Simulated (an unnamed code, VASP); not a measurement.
# Cross-check of Al32HO47 (H_O) between VASP and the unnamed code, part 3 of 3

One calculation is typed for both programs; each brings its own data sets. How far apart do they land? Of the first pair: The structure shown is the start of the unnamed-code relaxation below; VASP solves that cell, so the two are compared at the walk's first step.

VASP 6.6.1 and the unnamed code.

So far. Step 3 (VASP: single point, PBEsol, start cell, pair 1): The run ends at a pressure of -2.16 GPa, with forces up to 3.4 eV/Å. Step 6 (VASP: single point, PBEsol, relaxed atoms in a fixed …): The run ends at a pressure of -2.64 GPa, with forces up to 0.017 eV/Å.

## Step 8: unnamed code: relaxation, PBEsol

Level of this step: the unnamed code beside VASP: Kohn-Sham DFT, plane waves, PBEsol (unnamed code).

The two programs are compared at the cell with which this relaxation starts, whose forces are those of its first step.

The structure compared here is the start of the unnamed-code relaxation; VASP solves that cell, so the two are compared at the walk's first step.

Input file input.yaml:

```yaml
crystal:
  lattice:
    - [4.77386743, 2.75619364, 8.67653806]
    - [-4.77386743, 2.75619364, 8.67653806]
    - [0.0, -5.51238729, 8.67653806]
  atoms:
    - { symbol: Al, position: [0.32396044, 0.32396044, 0.32396044] }
    - { symbol: Al, position: [0.42603956, 0.42603956, 0.42603956] }
    - { symbol: Al, position: [0.07396044, 0.07396044, 0.07396044] }
    - { symbol: Al, position: [0.17603956, 0.17603956, 0.17603956] }
    - { symbol: O, position: [0.22207012, 0.02792988, 0.375] }
    - { symbol: O, position: [0.47207012, 0.125, 0.27792988] }
    - { symbol: O, position: [0.02792988, 0.375, 0.22207012] }
    - { symbol: O, position: [0.375, 0.22207012, 0.02792988] }
    - { symbol: O, position: [0.125, 0.27792988, 0.47207012] }
    - { symbol: O, position: [0.27792988, 0.47207012, 0.125] }
    - { symbol: Al, position: [0.32396044, 0.32396044, 0.82396044] }
    - { symbol: Al, position: [0.42603956, 0.42603956, 0.92603956] }
    - { symbol: Al, position: [0.07396044, 0.07396044, 0.57396044] }
    - { symbol: Al, position: [0.17603956, 0.17603956, 0.67603956] }
    - { symbol: O, position: [0.22207012, 0.02792988, 0.875] }
    - { symbol: O, position: [0.47207012, 0.125, 0.77792988] }
    - { symbol: O, position: [0.02792988, 0.375, 0.72207012] }
    - { symbol: O, position: [0.375, 0.22207012, 0.52792988] }
    - { symbol: O, position: [0.125, 0.27792988, 0.97207012] }
    - { symbol: O, position: [0.27792988, 0.47207012, 0.625] }
    - { symbol: Al, position: [0.32396044, 0.82396044, 0.32396044] }
    - { symbol: Al, position: [0.42603956, 0.92603956, 0.42603956] }
    - { symbol: Al, position: [0.07396044, 0.57396044, 0.07396044] }
    - { symbol: Al, position: [0.17603956, 0.67603956, 0.17603956] }
    - { symbol: O, position: [0.22207012, 0.52792988, 0.375] }
    - { symbol: O, position: [0.47207012, 0.625, 0.27792988] }
    - { symbol: O, position: [0.02792988, 0.875, 0.22207012] }
    - { symbol: O, position: [0.375, 0.72207012, 0.02792988] }
    - { symbol: O, position: [0.125, 0.77792988, 0.47207012] }
    - { symbol: O, position: [0.27792988, 0.97207012, 0.125] }
    - { symbol: Al, position: [0.32396044, 0.82396044, 0.82396044] }
    - { symbol: Al, position: [0.42603956, 0.92603956, 0.92603956] }
    - { symbol: Al, position: [0.07396044, 0.57396044, 0.57396044] }
    - { symbol: Al, position: [0.17603956, 0.67603956, 0.67603956] }
    - { symbol: O, position: [0.22207012, 0.52792988, 0.875] }
    - { symbol: O, position: [0.47207012, 0.625, 0.77792988] }
    - { symbol: O, position: [0.02792988, 0.875, 0.72207012] }
    - { symbol: O, position: [0.375, 0.72207012, 0.52792988] }
    - { symbol: O, position: [0.125, 0.77792988, 0.97207012] }
    - { symbol: O, position: [0.27792988, 0.97207012, 0.625] }
    - { symbol: Al, position: [0.82396044, 0.32396044, 0.32396044] }
    - { symbol: Al, position: [0.92603956, 0.42603956, 0.42603956] }
    - { symbol: Al, position: [0.57396044, 0.07396044, 0.07396044] }
    - { symbol: Al, position: [0.67603956, 0.17603956, 0.17603956] }
    - { symbol: O, position: [0.72207012, 0.02792988, 0.375] }
    - { symbol: O, position: [0.97207012, 0.125, 0.27792988] }
    - { symbol: O, position: [0.52792988, 0.375, 0.22207012] }
    - { symbol: O, position: [0.875, 0.22207012, 0.02792988] }
    - { symbol: H, position: [0.625, 0.27792988, 0.47207012] }
    - { symbol: O, position: [0.77792988, 0.47207012, 0.125] }
    - { symbol: Al, position: [0.82396044, 0.32396044, 0.82396044] }
    - { symbol: Al, position: [0.92603956, 0.42603956, 0.92603956] }
    - { symbol: Al, position: [0.57396044, 0.07396044, 0.57396044] }
    - { symbol: Al, position: [0.67603956, 0.17603956, 0.67603956] }
    - { symbol: O, position: [0.72207012, 0.02792988, 0.875] }
    - { symbol: O, position: [0.97207012, 0.125, 0.77792988] }
    - { symbol: O, position: [0.52792988, 0.375, 0.72207012] }
    - { symbol: O, position: [0.875, 0.22207012, 0.52792988] }
    - { symbol: O, position: [0.625, 0.27792988, 0.97207012] }
    - { symbol: O, position: [0.77792988, 0.47207012, 0.625] }
    - { symbol: Al, position: [0.82396044, 0.82396044, 0.32396044] }
    - { symbol: Al, position: [0.92603956, 0.92603956, 0.42603956] }
    - { symbol: Al, position: [0.57396044, 0.57396044, 0.07396044] }
    - { symbol: Al, position: [0.67603956, 0.67603956, 0.17603956] }
    - { symbol: O, position: [0.72207012, 0.52792988, 0.375] }
    - { symbol: O, position: [0.97207012, 0.625, 0.27792988] }
    - { symbol: O, position: [0.52792988, 0.875, 0.22207012] }
    - { symbol: O, position: [0.875, 0.72207012, 0.02792988] }
    - { symbol: O, position: [0.625, 0.77792988, 0.47207012] }
    - { symbol: O, position: [0.77792988, 0.97207012, 0.125] }
    - { symbol: Al, position: [0.82396044, 0.82396044, 0.82396044] }
    - { symbol: Al, position: [0.92603956, 0.92603956, 0.92603956] }
    - { symbol: Al, position: [0.57396044, 0.57396044, 0.57396044] }
    - { symbol: Al, position: [0.67603956, 0.67603956, 0.67603956] }
    - { symbol: O, position: [0.72207012, 0.52792988, 0.875] }
    - { symbol: O, position: [0.97207012, 0.625, 0.77792988] }
    - { symbol: O, position: [0.52792988, 0.875, 0.72207012] }
    - { symbol: O, position: [0.875, 0.72207012, 0.52792988] }
    - { symbol: O, position: [0.625, 0.77792988, 0.97207012] }
    - { symbol: O, position: [0.77792988, 0.97207012, 0.625] }
  host:
    repeats: [2, 2, 2]
    atoms:
      - { symbol: Al, position: [0.64792089, 0.64792089, 0.64792089] }
      - { symbol: Al, position: [0.85207911, 0.85207911, 0.85207911] }
      # ... 8 more atoms of the perfect host
total_charge: -1
basis:
  ecutwfc: 420
  xc_grid: 2
hamiltonian:
  xc: pbesol
kpoints:
  mp_grid: { grid: [1, 1, 1], shift: [0.25, 0.25, 0.25] }
scf:
  occupations: { method: fixed }
  max_iter: 60
output:
  forces: true
  charged_corrections:
    epsilon: [3.3, 3.3, 3.26]
    static_epsilon: [9.72, 9.72, 11.81]
    defect_position: [0.625, 0.278073, 0.471927]
relax:
  f_tol: 0.02
  max_steps: 80
  random_displacement: { amplitude: 0.05, seed: 3377 }
checkpoint:
  write: "../qm1.relax.run"
  compress: false
  write_wavefunctions: true
  write_every: 100000
```

The run is started by

```sh
$ dft run input.yaml --threads 8 --pin off --max-ram 22609MiB --backend cpu --events-out ev --progress --plain --runs-dir out
```

Numbers of over 12 decimals in the logs are rounded to 6 here.

Output:

```text
[...]
Crystal: 80 atoms, lattice volume = 684.980 Å³
Basis set: ecut = 420 eV, 13367 PW (Γ), exchange–correlation on 144×144×144 points (8 copies of the dense FFT grid, shifted against one another)
Bands: 270, of which v1, the nominal top of the filled ones, is band 190 counted from 1 (189 counted from 0)
Symmetry: 1 space group operations
k-points: 1
[...]
SCF iter   1: F=—  HF=-43265.432668 eV  |F-HF|=—  |Δ(HF+E_count)|=         —  Δρ=2.75e-2  dr2=8.14e0  ethr=1.77e-3  ⟨swp⟩=4.0  Hψ=864  notcnv=0  defer=78
[...]
- { symbol: O, position: [0.471569, 0.123976, 0.782189] }
[...]
- { symbol: H, position: [0.684191, 0.279561, 0.470100] }
[...]
- { symbol: Al, position: [0.820417, 0.827391, 0.822909] }
    - { symbol: Al, position: [0.924969, 0.925380, 0.926639] }
    - { symbol: Al, position: [0.574000, 0.574805, 0.572956] }
    - { symbol: Al, position: [0.673002, 0.679696, 0.677265] }
[...]
- { symbol: O, position: [0.524553, 0.878715, 0.721371] }
    - { symbol: O, position: [0.872328, 0.724167, 0.529042] }
    - { symbol: O, position: [0.624562, 0.777135, 0.972496] }
    - { symbol: O, position: [0.776203, 0.979360, 0.621989] }
```

It took 75 s on 8 threads of Arm Neoverse V2, shared host; peak memory 1.4 GiB.

## Step 9: VASP: single point, PBEsol, start cell, pair 3

The same cell, functional and mesh now go to VASP, with its own data sets.

Input file INCAR:

```
SYSTEM = Al32HO47
PREC = Accurate
ENCUT = 520
EDIFF = 1E-06
NELM = 120
ISMEAR = 0
SIGMA = 0.01
LREAL = Auto
ALGO = Normal
GGA = PS
NELECT = 380
NBANDS = 248
LORBIT = 11
LWAVE = .FALSE.
LCHARG = .FALSE.
ISIF = 2
ISYM = 0
LASPH = .TRUE.
GGA_COMPAT = .FALSE.
EFERMI = MIDGAP
NCORE = 2
```

Input file POSCAR:

```
Al32HO47
1.0
    4.7738674274      2.7561936443      8.6765380597
   -4.7738674274      2.7561936443      8.6765380597
    0.0000000000     -5.5123872885      8.6765380597
Al O H
32 47 1
Direct
    0.3217611041      0.3284332625      0.3260844144
    0.4283293429      0.4209560757      0.4247410333
    0.0679883190      0.0757348684      0.0747367545
    0.1783642080      0.1786650123      0.1697111649
    0.3189853652      0.3270802695      0.8278331614
    0.4241441661      0.4300465085      0.9210851202
    0.0710150074      0.0702852008      0.5758981671
    0.1754506358      0.1817673172      0.6714199598
    0.3206176515      0.8301891963      0.3225665082
    0.4210095145      0.9245184696      0.4308693409
    0.0766445872      0.5743169747      0.0765008149
    0.1728657747      0.6729988506      0.1771542261
    0.3204281818      0.8203306270      0.8279228108
    0.4279433780      0.9198550274      0.9274240236
    0.0698699610      0.5737415152      0.5798556402
    0.1770880368      0.6788082954      0.6779066556
    0.8223050359      0.3189362187      0.3285614377
    0.9207039922      0.4270966527      0.4310037461
    0.5723143575      0.0778092134      0.0688464787
    0.6737609188      0.1738040105      0.1748297100
    0.8249840614      0.3248160035      0.8181987939
    0.9297797706      0.4205442216      0.9250773101
    0.5797363201      0.0742382021      0.5710147450
    0.6710097665      0.1763401855      0.6814161190
    0.8177597143      0.8250267783      0.3272229608
    0.9199929496      0.9300085189      0.4270360855
    0.5753062681      0.5751139712      0.0679816080
    0.6725515847      0.6822366044      0.1742850322
    0.8274845775      0.8274986122      0.8207618427
    0.9315754770      0.9256364767      0.9250975151
    0.5728795694      0.5797568027      0.5730702285
    0.6772002570      0.6808744269      0.6746740781
    0.2272240607      0.0294135822      0.3718924185
    0.4774613127      0.1210385536      0.2790791806
    0.0230599166      0.3795155631      0.2201262203
    0.3715673650      0.2184016118      0.0313332019
    0.1265008154      0.2765558831      0.4766744739
    0.2717611326      0.4737166780      0.1286007616
    0.2162621454      0.0313338847      0.8747260220
    0.4719650413      0.1277458050      0.7807516051
    0.0250511907      0.3810950118      0.7190072784
    0.3704826779      0.2252132479      0.5318944717
    0.1262398013      0.2794040882      0.9750269400
    0.2765332450      0.4766713960      0.6265192671
    0.2230734523      0.5223027505      0.3797084717
    0.4715039888      0.6287391889      0.2722499663
    0.0270217446      0.8702433173      0.2229098205
    0.3785737799      0.7213954072      0.0222948926
    0.1261279695      0.7801107303      0.4744748886
    0.2816693442      0.9753408905      0.1200344941
    0.2162879136      0.5280732789      0.8794022144
    0.4731793725      0.6299531018      0.7726033189
    0.0227227484      0.8742824245      0.7272088746
    0.3721866024      0.7274960084      0.5240210949
    0.1220195678      0.7742900900      0.9740010455
    0.2835551807      0.9680360654      0.6225560103
    0.7271234683      0.0269023057      0.3755764858
    0.9780785764      0.1247172164      0.2747769117
    0.5291427883      0.3776421421      0.2239236463
    0.8780562839      0.2238401693      0.0216407148
    0.7738305812      0.4719009566      0.1308811063
    0.7227726099      0.0263003994      0.8708271056
    0.9771259009      0.1197011688      0.7787803312
    0.5260663225      0.3743509657      0.7280189502
    0.8722907374      0.2240171841      0.5240371865
    0.6228538125      0.2757553593      0.9706473091
    0.7811460789      0.4660208638      0.6278126734
    0.7261784497      0.5303676078      0.3730953850
    0.9667893871      0.6245144863      0.2830455373
    0.5284197910      0.8716297826      0.2277849271
    0.8727435399      0.7280882870      0.0273299932
    0.6205152048      0.7796212151      0.4770989345
    0.7784975426      0.9684858516      0.1306835841
    0.7221045864      0.5283916243      0.8698695242
    0.9766957941      0.6247482326      0.7723266936
    0.5300911308      0.8787158099      0.7160418035
    0.8757149979      0.7169366046      0.5277439831
    0.6213043577      0.7744707392      0.9759164531
    0.7806664229      0.9657436194      0.6270938666
    0.6307166864      0.2764582103      0.4717075467
```

Input file KPOINTS:

```
Points of the shifted mesh
1
Reciprocal
 0.2500000000  0.2500000000  0.2500000000 1
```

PAW data sets: Al, O and H (PBE family, release 64).

The run is started by

```sh
$ mpirun -np 8 vasp_std
```

Output:

```text
[... set-up lines as in an earlier step ...]
 entering main loop
       N       E                     dE             d eps       ncg     rms          rms(c)
DAV:   1     0.199663277066E+04    0.19966E+04   -0.20069E+05   496   0.146E+03
DAV:   2    -0.517372300853E+03   -0.25140E+04   -0.24520E+04   584   0.316E+02
DAV:   3    -0.661941324869E+03   -0.14457E+03   -0.14367E+03   600   0.790E+01
DAV:   4    -0.663743998896E+03   -0.18027E+01   -0.17965E+01   600   0.932E+00
DAV:   5    -0.663772197196E+03   -0.28198E-01   -0.28160E-01   584   0.111E+00BRMIX: very serious problems
 the old and the new charge density differ
 old charge density:   379.00000 new  380.00000
    0.469E+01
DAV:   6    -0.605580470165E+03    0.58192E+02   -0.24621E+02   568   0.302E+01    0.175E+01
DAV:   7    -0.604868184101E+03    0.71229E+00   -0.10218E+01   576   0.558E+00    0.929E+00
DAV:   8    -0.604637833749E+03    0.23035E+00   -0.41609E+00   576   0.256E+00    0.520E+00
DAV:   9    -0.604436702477E+03    0.20113E+00   -0.15506E+00   568   0.191E+00    0.131E+00
[...]
DAV:  16    -0.604435635891E+03    0.12341E-04   -0.42605E-05   664   0.192E-02    0.118E-02
DAV:  17    -0.604435634463E+03    0.14280E-05   -0.16020E-05   592   0.102E-02    0.295E-03
DAV:  18    -0.604435634399E+03    0.64749E-07   -0.14531E-06   352   0.296E-03
   1 F= -.60443563E+03 E0= -.60443563E+03  d E =-.561980E-58
```

From OUTCAR (step 9):

```text
  FREE ENERGIE OF THE ION-ELECTRON SYSTEM (eV)
  ---------------------------------------------------
  free  energy   TOTEN  =      -604.4356343986 eV

  energy  without entropy=     -604.4356343986  energy(sigma->0) =     -604.43563440
```

The run ends at a pressure of 7.63 GPa, with forces up to 2.1 eV/Å.

## Step 10: Differences

Forces on 9 of the 80 atoms, those with the largest forces and the largest differences (eV/Å; atoms numbered as in POSCAR):

```
atom         unnamed x, y, z            VASP x, y, z
 Al2   -1.472, -0.262, 0.139   -1.462, -0.272, 0.157
 Al4   -0.518, -1.203, 0.386   -0.528, -1.229, 0.381
Al11  -0.789, -1.032, -1.377  -0.799, -1.033, -1.383
Al17     0.085, 1.276, 1.469     0.080, 1.263, 1.465
Al23  -1.257, -1.207, -1.231  -1.280, -1.196, -1.216
Al24     0.432, 0.549, 0.951     0.433, 0.579, 0.935
Al26     1.836, 0.554, 0.244     1.847, 0.564, 0.245
Al29   0.471, -1.341, -0.447   0.472, -1.352, -0.460
 O65    1.129, -0.732, 1.115    1.140, -0.734, 1.136
```

The forces differ by 8.9 meV/Å r.m.s., which is 1.4 % of the r.m.s. force of 0.622 eV/Å (both taken over all components). The cell carries a charge of -1 e against a uniform background, so its pressure also hangs on how the neutralising background is counted, and in a defect's cell a gap may be the spacing between its levels.

## Step 11: Summary of results

```yaml
r_m_s_force_difference_single_point_pbesol_start_cell_pair_1: 1.1 % of the r.m.s. force
difference_in_gap_on_the_k_mesh_single_point_pbesol_relaxed_atoms_in_a_fixed_cell_pair_2: -6.0e-4 eV
r_m_s_force_difference_single_point_pbesol_start_cell_pair_3: 1.4 % of the r.m.s. force
```

What this shows: The r.m.s. force difference is 1.4 % of the r.m.s. force (single point, PBEsol, start cell, pair 3), within the 3 % picked in this series as the mark of a large difference. 2 further pairs of this series are not shown here. Such differences can come from data sets, numerical settings and the points named under the comparisons, not from the functional's error against experiment.

[Lines on the potential files, build, host, timing and source positions are cut from VASP's logs without a mark.]

[Logs are printed without paths, hosts, clocks, repeated set-up lines and the standing remarks that a program may print on its own settings, such as how far it seeks lower states.]

[Hosts, paths, dates, database ids (printed as entryN), source tags and the programs' standing remarks are cut or masked in the printed files.]

[VASP runs that did not converge can be left out without a line of their own.]
